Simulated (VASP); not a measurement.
# Cu2O (Pn-3m): band edges, masses and strain, part 2 of 8

Aim: the gap of Cu2O, the masses at its band edges and their response to strain. The start is a cell from a database of measured crystal structures.

VASP 6.6.1, plane waves and PAW; the level of theory is named at each step.

So far, least gap on mesh and path (eV): step 3 (bands on a dense mesh) 0.491.

The database entry behind the starting cell differs from later determinations by our own check (0.1 to 0.3 % short, probably kX units), so it need not match the best structure at ambient conditions.

## 4. Effective masses

Level of this step: PBEsol; plane waves and PAW (Cu, O) (VASP).

Masses follow from the curvature at each edge; two step lengths test the parabola and the numerical noise.

INCAR reads:

```
SYSTEM = Cu2O
PREC = Accurate
ENCUT = 520
EDIFF = 1E-08
NELM = 100
ISMEAR = 0
SIGMA = 0.02
LREAL = .FALSE.
ALGO = Normal
GGA = PS
NBANDS = 34
LORBIT = 11
LWAVE = .FALSE.
LCHARG = .FALSE.
KPAR = 4
```

POSCAR reads:

```
Cu2O
1.0
    4.2600000000      0.0000000000      0.0000000000
    0.0000000000      4.2600000000      0.0000000000
    0.0000000000      0.0000000000      4.2600000000
Cu O
4 2
Direct
    0.2500000000      0.2500000000      0.2500000000
    0.2500000000      0.7500000000      0.7500000000
    0.7500000000      0.7500000000      0.2500000000
    0.7500000000      0.2500000000      0.7500000000
    0.0000000000      0.0000000000      0.0000000000
    0.5000000000      0.5000000000      0.5000000000
```

KPOINTS reads:

```
Automatic mesh
0
Gamma
6 6 6
0 0 0
```

KPOINTS_OPT reads:

```
points round the band edges
26
Reciprocal
  0.0000000000   0.0000000000   0.0000000000 1
  0.0000000000   0.0000000000   0.0000000000 1
 -0.0054240005   0.0000000000   0.0000000000 1
  0.0054240005   0.0000000000   0.0000000000 1
  0.0000000000  -0.0054240005   0.0000000000 1
  0.0000000000   0.0054240005   0.0000000000 1
  0.0000000000   0.0000000000  -0.0054240005 1
  0.0000000000   0.0000000000   0.0054240005 1
 -0.0203400017   0.0000000000   0.0000000000 1
  0.0203400017   0.0000000000   0.0000000000 1
  0.0000000000  -0.0203400017   0.0000000000 1
  0.0000000000   0.0203400017   0.0000000000 1
  0.0000000000   0.0000000000  -0.0203400017 1
  0.0000000000   0.0000000000   0.0203400017 1
 -0.0054240005   0.0000000000   0.0000000000 1
  0.0054240005   0.0000000000   0.0000000000 1
  0.0000000000  -0.0054240005   0.0000000000 1
  0.0000000000   0.0054240005   0.0000000000 1
  0.0000000000   0.0000000000  -0.0054240005 1
  0.0000000000   0.0000000000   0.0054240005 1
 -0.0203400017   0.0000000000   0.0000000000 1
  0.0203400017   0.0000000000   0.0000000000 1
  0.0000000000  -0.0203400017   0.0000000000 1
  0.0000000000   0.0203400017   0.0000000000 1
  0.0000000000   0.0000000000  -0.0203400017 1
  0.0000000000   0.0000000000   0.0203400017 1
```

PAW data sets: Cu and O (PBE family, release 64).

Launch:

```bash
> mpirun -np 4 vasp_std
```

Log:

```text
[... set-up lines as in an earlier step ...]
 entering main loop
       N       E                     dE             d eps       ncg     rms          rms(c)
[... 13 cycles as in an earlier step ...]
DAV:  14    -0.299315510671E+02    0.35365E-05   -0.22607E-05  1904   0.104E-01    0.433E-03
DAV:  15    -0.299315508526E+02    0.21455E-06   -0.13212E-06  2054   0.165E-02    0.240E-03
DAV:  16    -0.299315508311E+02    0.21417E-07   -0.48070E-07  1836   0.516E-03    0.299E-04
DAV:  17    -0.299315508410E+02   -0.98526E-08   -0.40343E-08  1192   0.208E-03
   1 F= -.29931551E+02 E0= -.29931551E+02  d E =-.804049E-11
 Start KPOINTS_OPT (optional k-point list driver)
k-point batch [1-20\26]
       N       E                     dE             ncg
DAV:   1     0.110747628850E+05    0.84294E+04     1360
DAV:   2     0.215059532230E+04   -0.89242E+04     1376
DAV:   3     0.653809733053E+03   -0.14968E+04     1980
DAV:   4     0.549727705816E+03   -0.10408E+03     2052
DAV:   5     0.548764395285E+03   -0.96331E+00     2064
DAV:   6     0.548757740400E+03   -0.66549E-02     2072
DAV:   7     0.548757627024E+03   -0.11338E-03     2120
DAV:   8     0.548757622908E+03   -0.41159E-05     2072
DAV:   9     0.548757622693E+03   -0.21542E-06     1392
DAV:  10     0.548757622679E+03   -0.13621E-07     1344
DAV:  11     0.548757622679E+03   -0.18758E-09     1280
k-point batch [21-26\26]
       N       E                     dE             ncg
DAV:   1     0.513697843693E+04    0.25824E+04      408
DAV:   2     0.245008567816E+04   -0.26869E+04      424
DAV:   3     0.201762176648E+04   -0.43246E+03      564
DAV:   4     0.198485061788E+04   -0.32771E+02      632
DAV:   5     0.198456124126E+04   -0.28938E+00      608
DAV:   6     0.198455947269E+04   -0.17686E-02      616
DAV:   7     0.198455944809E+04   -0.24598E-04      616
DAV:   8     0.198455944740E+04   -0.68545E-06      592
DAV:   9     0.198455944737E+04   -0.32549E-07      416
DAV:  10     0.198455944737E+04   -0.31514E-08      392
```

The job ended after 17 s (4 MPI ranks of AMD EPYC 9R45, shared host; peak memory 0.79 GiB).

Parts of OUTCAR (step 4):

```text
 Found     20 irreducible k-points:

   NELECT =      56.0000    total number of electrons

 E-fermi :   4.6916

 k-point     1 :       0.0000    0.0000    0.0000
  band No.  band energies     occupation
    ...
     24       3.0397      2.00000
     25       3.0397      2.00000
     26       4.6097      2.00000
     27       4.6097      2.00000
     28       4.6097      2.00000
     29       5.1007      0.00000
     30       5.7864      0.00000
     31       5.7864      0.00000
     32      12.5047      0.00000
     33      12.5047      0.00000
    ...

 k-point     2 :       0.1667    0.0000    0.0000
  band No.  band energies     occupation
    ...
     24       3.0188      2.00000
     25       3.0188      2.00000
     26       3.7377      2.00000
     27       4.5407      2.00000
     28       4.5407      2.00000
     29       5.3439      0.00000
     30       6.2257      0.00000
     31       6.7156      0.00000
     32      12.0272      0.00000
     33      12.3733      0.00000
    ...

  Total       -1.1527469     -1.1527469     -1.1527469      0.0000000      0.0000000      0.0000000
  in kB      -23.8899770    -23.8899770    -23.8899770      0.0000000      0.0000000      0.0000000
  external PRESSURE =     -23.8899770 kB  Pullay stress =       0.0000000 kB

 POSITION                                       TOTAL-FORCE (eV/Angst)
 -----------------------------------------------------------------------------------
      1.06500      1.06500      1.06500         0.000000     -0.000000      0.000000
      1.06500      3.19500      3.19500        -0.000000     -0.000000     -0.000000
      3.19500      3.19500      1.06500         0.000000     -0.000000      0.000000
      3.19500      1.06500      3.19500        -0.000000      0.000000     -0.000000
      0.00000      0.00000      0.00000         0.000000      0.000000      0.000000
      2.13000      2.13000      2.13000         0.000000      0.000000      0.000000
 -----------------------------------------------------------------------------------
    total drift:                               -0.000000      0.000000      0.000000

  FREE ENERGIE OF THE ION-ELECTRON SYSTEM (eV)
  ---------------------------------------------------
  free  energy   TOTEN  =       -29.9315508410 eV

  energy  without entropy=      -29.9315508410  energy(sigma->0) =      -29.93155084

 total charge
# of ion       s       p       d       tot
------------------------------------------
    1        0.428   0.331   9.222   9.980
    2        0.428   0.331   9.222   9.980
    3        0.428   0.331   9.222   9.980
    4        0.428   0.331   9.222   9.980
    5        1.538   3.465   0.000   5.004
    6        1.538   3.465   0.000   5.004
--------------------------------------------------
tot          4.787   8.253  36.887  49.928

[... 9 parts as in an earlier step ...]

[... 5 further parts left out ...]
```

Numbers from this step:

```
SCF cycles           : 17
bands                : 34
irreducible k-points : 20
Fermi energy         : 4.692 eV
pressure             : -2.389 GPa
```

Central differences; holes have negative curvature. Effective masses along the Cartesian axes:

```
edge  band from the gap  direction  step (Å⁻¹)  mass (electron masses)
 VBM                 -1          x       0.008                  -3.282
 VBM                 -2          x       0.008                  -3.282
 VBM                 -3          x       0.008                 -0.1332
 VBM                 -1          y       0.008                  -3.282
 VBM                 -2          y       0.008                  -3.282
 VBM                 -3          y       0.008                 -0.1332
 VBM                 -1          z       0.008                  -3.282
 VBM                 -2          z       0.008                  -3.282
 VBM                 -3          z       0.008                 -0.1332
 VBM                 -1          x        0.03                  -3.283
 VBM                 -2          x        0.03                  -3.283
 VBM                 -3          x        0.03                 -0.1362
 VBM                 -1          y        0.03                  -3.283
 VBM                 -2          y        0.03                  -3.283
 VBM                 -3          y        0.03                 -0.1362
 VBM                 -1          z        0.03                  -3.283
 VBM                 -2          z        0.03                  -3.283
 VBM                 -3          z        0.03                 -0.1362
 CBM                  1          x       0.008                  0.9309
 CBM                  1          y       0.008                  0.9309
 CBM                  1          z       0.008                  0.9309
 CBM                  1          x        0.03                    0.93
 CBM                  1          y        0.03                    0.93
 CBM                  1          z        0.03                    0.93
```

The run ends at a pressure of -2.39 GPa.

[end of part 2 of 8]

[Lines on the potential files, build, host, timing and source positions are cut from VASP's logs without a mark.]

[Logs are printed without paths, hosts, clocks, repeated set-up lines and the standing remarks that a program may print on its own settings, such as how far it seeks lower states.]

[Hosts, paths, dates, database ids (printed as entryN), source tags and the programs' standing remarks are cut or masked in the printed files.]

[In band tables of VASP the shares of atoms and orbitals are scaled to a sum of 1 inside the atoms' spheres.]

[Gaps and slopes under strain along one axis are those of the sampled path and mesh points; where strain splits equal valleys, another of them can be the edge.]
